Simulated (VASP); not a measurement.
# Si (Cmcm) in VASP: single point with PBE

Aim: the single point of Si with PBE.

Everything below comes from runs of VASP 6.6.1. Logs are shortened: lines on timing, memory, paths and dates and some standing lists are left out, and cuts for length are marked.

### Step 1. The cell of the first run

The structure is orthorhombic, space group Cmcm (No. 63). The conventional cell has a = 3.852 Å, b = 10.752 Å, c = 12.751 Å, α = 90.00°, β = 90.00°, γ = 90.00°. Within 3.1 Å of Si (site symmetry m) lie 4 Si at 2.35 to 2.39 Å. Si (site symmetry m) has 4 Si at 2.36 to 2.39 Å within 3.1 Å. Si (site symmetry m) has 4 Si at 2.35 to 2.39 Å within 3.1 Å.

### Step 2. Single point, PBE

The input, INCAR:

```
SYSTEM = Si
ALGO = Normal ; EDIFF = 1E-6
ENCUT = 520 ; GGA = PE
ISIF = 2 ; ISMEAR = 0
LASPH = .TRUE. ; LCHARG = .FALSE.
LREAL = .FALSE. ; LWAVE = .FALSE.
NBANDS = 36 ; NELM = 100
PREC = Accurate ; SIGMA = 0.02
```

The input, KPOINTS:

```
k-points
0
G
  10 10 4
  0 0 0
```

The input, POSCAR:

```
Si
1.0
    1.9260144949     -5.3759685661      0.0000000000
    1.9260144949      5.3759685661      0.0000000000
    0.0000000000      0.0000000000     12.7505944489
Si
12
Direct
    0.7571907203      0.2428092797      0.9453168599
    0.2428092797      0.7571907203      0.0546831401
    0.7571907203      0.2428092797      0.5546831401
    0.2428092797      0.7571907203      0.4453168599
    0.4286996531      0.5713003469      0.1572326539
    0.5713003469      0.4286996531      0.8427673461
    0.4286996531      0.5713003469      0.3427673461
    0.5713003469      0.4286996531      0.6572326539
    0.9714552656      0.0285447344      0.9094967482
    0.0285447344      0.9714552656      0.0905032518
    0.9714552656      0.0285447344      0.5905032518
    0.0285447344      0.9714552656      0.4094967482
```

Potentials or basis: VASP PAW PBE potentials, release 64 (Si).

On the command line:

```sh
$ cat potpaw_PBE.64/Si/POTCAR > POTCAR
$ mpirun -np 1 vasp_std > vasp.out
```

OUTCAR:

```text
SYSTEM = Si
   EDIFF = 1E-6
   ENCUT = 520
   GGA = PE
   ISIF = 2
   ISMEAR = 0
   LASPH = .TRUE.
   LREAL = .FALSE.
   NELM = 100
   PREC = Accurate

 ion  position               nearest neighbor table
   1  0.757  0.243  0.945-   9 2.35   2 2.38   2 2.38   6 2.39
   2  0.243  0.757  0.055-  10 2.35   1 2.38   1 2.38   5 2.39
   3  0.757  0.243  0.555-  11 2.35   4 2.38   4 2.38   8 2.39
   4  0.243  0.757  0.445-  12 2.35   3 2.38   3 2.38   7 2.39
   5  0.429  0.571  0.157-  10 2.36  10 2.36   7 2.37   2 2.39
   6  0.571  0.429  0.843-   9 2.36   9 2.36   8 2.37   1 2.39
   7  0.429  0.571  0.343-  12 2.36  12 2.36   5 2.37   4 2.39
   8  0.571  0.429  0.657-  11 2.36  11 2.36   6 2.37   3 2.39
   9  0.971  0.029  0.909-   1 2.35   6 2.36   6 2.36  10 2.39
  10  0.029  0.971  0.091-   2 2.35   5 2.36   5 2.36   9 2.39
  11  0.971  0.029  0.591-   3 2.35   8 2.36   8 2.36  12 2.39
  12  0.029  0.971  0.409-   4 2.35   7 2.36   7 2.36  11 2.39

  LATTYP: Found a base centered orthorhombic cell.
 ALAT       =     3.8520289898
 B/A-ratio  =     2.7912399311
 C/A-ratio  =     3.3100982580

  Lattice vectors:

 A1 = (   1.9260144949,  -5.3759685661,   0.0000000000)
 A2 = (   1.9260144949,   5.3759685661,   0.0000000000)
 A3 = (   0.0000000000,   0.0000000000,  12.7505944489)

Analysis of symmetry for initial positions (statically):
=====================================================================
 Subroutine PRICEL returns:
 Original cell was already a primitive cell.

 Routine SETGRP: Setting up the symmetry group for a
 base centered orthorhombic supercell.

 Subroutine GETGRP returns: Found  8 space group operations
 (whereof  4 operations were pure point group operations)
 out of a pool of  8 trial point group operations.

The static configuration has the point symmetry C_2h.
 The point group associated with its full space group is D_2h.

Analysis of symmetry for dynamics (positions and initial velocities):
=====================================================================
 Subroutine PRICEL returns:
 Original cell was already a primitive cell.

 Routine SETGRP: Setting up the symmetry group for a
 base centered orthorhombic supercell.

 Subroutine GETGRP returns: Found  8 space group operations
 (whereof  4 operations were pure point group operations)
 out of a pool of  8 trial point group operations.

The dynamic configuration has the point symmetry C_2h.
 The point group associated with its full space group is D_2h.

 Subroutine INISYM returns: Found  8 space group operations
 (whereof  4 operations are pure point group operations),
 and found     1 'primitive' translations

----------------------------------------------------------------------------------------

                                     Primitive cell

  volume of cell :     264.0442

  direct lattice vectors                    reciprocal lattice vectors
     1.926014495 -5.375968566  0.000000000     0.259603446 -0.093006496  0.000000000
     1.926014495  5.375968566  0.000000000     0.259603446  0.093006496  0.000000000
     0.000000000  0.000000000 12.750594449     0.000000000  0.000000000  0.078427716

  length of vectors
     5.710566509  5.710566509 12.750594449     0.275761052  0.275761052  0.078427716

  position of ions in fractional coordinates (direct lattice)
     0.757190720  0.242809280  0.945316860
     0.242809280  0.757190720  0.054683140
     0.757190720  0.242809280  0.554683140
     0.242809280  0.757190720  0.445316860
     0.428699653  0.571300347  0.157232654
     0.571300347  0.428699653  0.842767346
     0.428699653  0.571300347  0.342767346
     0.571300347  0.428699653  0.657232654
     0.971455266  0.028544734  0.909496748
     0.028544734  0.971455266  0.090503252
     0.971455266  0.028544734  0.590503252
     0.028544734  0.971455266  0.409496748

  ion indices of the primitive-cell ions
   primitive index   ion index
                 1           1
                 2           2
                 3           3
                 4           4
                 5           5
                 6           6
                 7           7
                 8           8
                 9           9
                10          10
                11          11
                12          12

----------------------------------------------------------------------------------------

 KPOINTS: k-points

Automatic generation of k-mesh.
 Grid dimensions read from file:
 generate k-points for:   10   10    4

 Generating k-lattice:

  Cartesian coordinates                     Fractional coordinates (reciprocal lattice)
     0.025960345 -0.009300650  0.000000000     0.100000000  0.000000000  0.000000000
     0.025960345  0.009300650  0.000000000     0.000000000  0.100000000  0.000000000
     0.000000000  0.000000000  0.019606929     0.000000000  0.000000000  0.250000000

  Length of vectors
     0.027576105  0.027576105  0.019606929

  Shift w.r.t. Gamma in fractional coordinates (k-lattice)
     0.000000000  0.000000000  0.000000000

 Subroutine IBZKPT returns following result:
 ===========================================

 Found     93 irreducible k-points:

 Following reciprocal coordinates:
            Coordinates               Weight
  0.000000  0.000000  0.000000      1.000000
  0.100000 -0.000000  0.000000      4.000000
  0.200000 -0.000000  0.000000      4.000000
  0.300000  0.000000  0.000000      4.000000
  0.400000 -0.000000  0.000000      4.000000
  0.500000 -0.000000  0.000000      2.000000
[... 16 lines left out ...]
  0.300000  0.300000  0.000000      2.000000
  0.400000  0.300000  0.000000      4.000000
 [... further k-points ...]
   k-points           NKPTS =     93   k-points in BZ     NKDIM =     93   number of bands    NBANDS=     36
   number of dos      NEDOS =    301   number of ions     NIONS =     12
   total plane-waves  NPLWV = 169344
   dimension x,y,z NGX =    42 NGY =   42 NGZ =   96
   dimension x,y,z NGXF=    84 NGYF=   84 NGZF=  192
   ions per type =              12
   NGX,Y,Z   is equivalent  to a cutoff of  12.23, 12.23, 12.52 a.u.
   NGXF,Y,Z  is equivalent  to a cutoff of  24.45, 24.45, 25.03 a.u.
 SYSTEM =  Si
   PREC   = accura    normal or accurate (medium, high low for compatibility)
   ISTART =      0    job   : 0-new  1-cont  2-samecut
   ICHARG =      2    charge: 1-file 2-atom 10-const
   ISPIN  =      1    spin polarized calculation?
   LNONCOLLINEAR =      F non collinear calculations
   LSORBIT =      F    spin-orbit coupling
   LASPH  =      T    aspherical Exc in radial PAW
   ENCUT  =  520.0 eV  38.22 Ry    6.18 a.u.  10.62 10.62 23.71*2*pi/ulx,y,z
   NELM   =    100;   NELMIN=  2; NELMDL= -5     # of ELM steps
   EDIFF  = 0.1E-05   stopping-criterion for ELM
   LREAL  =      F    real-space projection
   EDIFFG = 0.1E-04   stopping-criterion for IOM
   NSW    =      0    number of steps for IOM
   IBRION =     -1    ionic relax: 0-MD 1-quasi-New 2-CG
   NFREE  =      0    steps in history (QN), initial steepest desc. (CG)
   ISIF   =      2    stress and relaxation
   ISYM   =      2    0-nonsym 1-usesym 2-fastsym
   POTIM  = 0.5000    time-step for ionic-motion
   TEBEG  =    0.0;   TEEND  =   0.0 temperature during run
   PSTRESS=    0.0 pullay stress
   NELECT =      48.0000    total number of electrons
   NUPDOWN=      -1.0000    fix difference up-down
   EMIN   =  10.00;   EMAX   =-10.00  energy-range for DOS
   EFERMI =   0.00;   METHOD = LEGACY
   ISMEAR =     0;   SIGMA  =   0.02  broadening in eV -4-tet -1-fermi 0-gaus
   EFERMI_NEDOS =   21; number of points for ismear=-14 and -15
   IALGO  =     38    algorithm
   IMIX   =      4    mixing-type and parameters
     AMIX     =   0.40;   BMIX     =  1.00
     AMIX_MAG =   1.60;   BMIX_MAG =  1.00
  volume/ion in A,a.u.               =      22.00       148.49
  Fermi-wavevector in a.u.,A,eV,Ry     =   0.927391  1.752515 11.701753  0.860055
  Thomas-Fermi vector in A             =   2.053456
   LORBIT       =      0    0 simple, 1 ext, 2 COOP (PROOUT), +10 PAW based schemes
   GGA     = PE    functional components
   LHFCALC =     F    Hartree Fock is set to
   AEXX    =    0.0000 exact exchange contribution
   IVDW    =     0    specifies the selected vdW correction
   LEPSILON=     F    determine dielectric tensor
   LRPA    =     F    only Hartree local field effects (RPA)
 non-spin polarized calculation
 Gauss-broadening in eV      SIGMA  =   0.02
  energy-cutoff  :      520.00
  volume of cell :      264.04
 maximum number of plane-waves:      7164
   NGX = 21   NGY = 21   NGZ = 47

 number of electron      47.9999998 magnetization

 Free energy of the ion-electron system (eV)
  ---------------------------------------------------
  ext. energy  EPLUGINS =         0.00000000
  ---------------------------------------------------
  free energy    TOTEN  =       -64.01485187 eV

  energy without entropy =      -64.01485187  energy(sigma->0) =      -64.01485187

 E-fermi :   5.0569     XC(G=0):  -8.8523

 val. band max:        4.9776766403   @ k =   0.5000   0.5000   0.0000
 cond. band min:       5.4883209516   @ k =  -0.4000   0.4000   0.0000
 fundamental gap:      0.5106443113
 Fermi energy:         5.0568990255

 k-point     1 :       0.0000    0.0000    0.0000
  band No.  band energies     occupation
      1      -6.9997      2.00000
      2      -6.6729      2.00000
      3      -5.4603      2.00000
      4      -4.1690      2.00000
      5      -3.6340      2.00000
      6      -2.8627      2.00000
[... 28 lines left out ...]
     35       8.5975      0.00000
     36       9.3477      0.00000

 k-point     2 :       0.1000   -0.0000    0.0000
  band No.  band energies     occupation
      1      -6.9017      2.00000
      2      -6.5743      2.00000
      3      -5.3765      2.00000
      4      -4.0842      2.00000
      5      -3.5899      2.00000
      6      -2.8678      2.00000
[... 28 lines left out ...]
     35       8.8591      0.00000
     36       9.0421      0.00000

 k-point     3 :       0.2000   -0.0000    0.0000
  band No.  band energies     occupation
      1      -6.6100      2.00000
      2      -6.2812      2.00000
      3      -5.1326      2.00000
      4      -3.8398      2.00000
      5      -3.4556      2.00000
      6      -2.8569      2.00000
[... 28 lines left out ...]
     35       8.7814      0.00000
     36       8.8620      0.00000

 k-point     4 :       0.3000    0.0000    0.0000
  band No.  band energies     occupation
      1      -6.1333      2.00000
      2      -5.8044      2.00000
      3      -4.7595      2.00000
      4      -3.4898      2.00000
      5      -3.2376      2.00000
      6      -2.8685      2.00000
[... 28 lines left out ...]
     35       9.3365      0.00000
     36       9.4309      0.00000

 k-point     5 :       0.4000   -0.0000    0.0000
  band No.  band energies     occupation
      1      -5.4938      2.00000
      2      -5.1790      2.00000
      3      -4.3819      2.00000
      4      -3.6363      2.00000
      5      -3.4569      2.00000
      6      -2.9311      2.00000
[... 655 lines left out ...]
 k-point    22 :      -0.2000    0.2000    0.0000
  band No.  band energies     occupation
      1      -6.8286      2.00000
      2      -6.4861      2.00000
      3      -5.4035      2.00000
      4      -4.1712      2.00000
      5      -4.1027      2.00000
      6      -3.7229      2.00000
[... 28 lines left out ...]
     35       8.5472      0.00000
     36       8.8570      0.00000

 k-point    23 :       0.3000    0.3000    0.0000
  band No.  band energies     occupation
      1      -4.8221      2.00000
      2      -4.5853      2.00000
      3      -4.4797      2.00000
      4      -4.1970      2.00000
      5      -4.1808      2.00000
      6      -3.5357      2.00000
[... 28 lines left out ...]
     35       8.5905      0.00000
     36       9.2913      0.00000

 k-point    24 :       0.4000    0.3000    0.0000
  band No.  band energies     occupation
      1      -5.4605      2.00000
      2      -5.0054      2.00000
      3      -4.9584      2.00000
      4      -4.5429      2.00000
      5      -4.0999      2.00000
      6      -3.5312      2.00000
[... 28 lines left out ...]
     35       9.0023      0.00000
     36       9.0610      0.00000

 [... further k-points ...]
[... 5 lines left out ...]
  --------------------------------------------------------------------------------------
  -------------------------------------------------------------------------------------
  Total       -0.1076946     -0.1233153     -0.1019577      0.0000000      0.0000000      0.0000000
  in kB       -0.6534730     -0.7482568     -0.6186629      0.0000000      0.0000000      0.0000000
  external PRESSURE =      -0.6734642 kB  Pullay stress =       0.0000000 kB

 VOLUME and BASIS-vectors are now :
 -----------------------------------------------------------------------------
  energy-cutoff  :      520.00
  volume of cell :      264.04
      direct lattice vectors                 reciprocal lattice vectors
     1.926014495 -5.375968566  0.000000000     0.259603446 -0.093006496  0.000000000
     1.926014495  5.375968566  0.000000000     0.259603446  0.093006496  0.000000000
     0.000000000  0.000000000 12.750594449     0.000000000  0.000000000  0.078427716

 POSITION                                       TOTAL-FORCE (eV/Angst)
 -----------------------------------------------------------------------------------
      1.92601     -2.76530     12.05335         0.000000     -0.001817      0.002640
      1.92601      2.76530      0.69724         0.000000      0.001817     -0.002640
      1.92601     -2.76530      7.07254         0.000000     -0.001817     -0.002640
      1.92601      2.76530      5.67805         0.000000      0.001817      0.002640
      1.92601      0.76662      2.00481         0.000000     -0.001244      0.000230
      1.92601     -0.76662     10.74578         0.000000      0.001244     -0.000230
      1.92601      0.76662      4.37049         0.000000     -0.001244     -0.000230
      1.92601     -0.76662      8.38011         0.000000      0.001244      0.000230
      1.92601     -5.06906     11.59662         0.000000     -0.000812      0.000866
      1.92601      5.06906      1.15397         0.000000      0.000812     -0.000866
      1.92601     -5.06906      7.52927         0.000000     -0.000812     -0.000866
      1.92601      5.06906      5.22133         0.000000      0.000812      0.000866
 -----------------------------------------------------------------------------------
    total drift:                                0.000000      0.000000     -0.000000

  FREE ENERGIE OF THE ION-ELECTRON SYSTEM (eV)
  ---------------------------------------------------
  free  energy   TOTEN  =       -64.0148518741 eV

  energy  without entropy=      -64.0148518741  energy(sigma->0) =      -64.01485187
```

Wall time 10 min (1 thread of Intel Xeon 6975P-C (Granite Rapids), shared host); peak memory 0.77 GiB.

Results:

```
Free energy            : -64.0149 eV
Pressure               : -0.1 GPa
Largest force          : 0.003 eV/Å
Band gap on the k mesh : 0.51 eV, indirect (least direct gap 0.59 eV)
```

Forces in eV/Å, atoms in the order of the input:
```
Si   0.000 -0.002  0.003
Si   0.000  0.002 -0.003
Si   0.000 -0.002 -0.003
Si   0.000  0.002  0.003
Si   0.000 -0.001  0.000
Si   0.000  0.001  0.000
Si   0.000 -0.001  0.000
Si   0.000  0.001  0.000
Si   0.000 -0.001  0.001
Si   0.000  0.001 -0.001
Si   0.000 -0.001 -0.001
Si   0.000  0.001  0.001
```

Levels at points of the mesh, in eV from the valence-band top:
```tsv
k point	band 22	band 23	band 24	band 25	band 26	band 27
(0.00, 0.00, 0.00)	-0.96	-0.54	-0.44	0.72	1.28	1.33
(0.50, 0.00, 0.00)	-1.98	-1.95	-1.20	1.30	1.39	1.42
(0.50, 0.50, 0.00)	-0.76	-0.40	0.00	0.59	0.74	1.56
(0.00, 0.00, 0.50)	-1.03	-0.88	-0.88	1.08	1.08	1.49
(0.50, 0.00, 0.50)	-1.94	-1.60	-1.60	1.47	1.47	1.90
(0.50, 0.50, 0.50)	-1.08	-0.12	-0.12	0.54	0.54	1.70
```
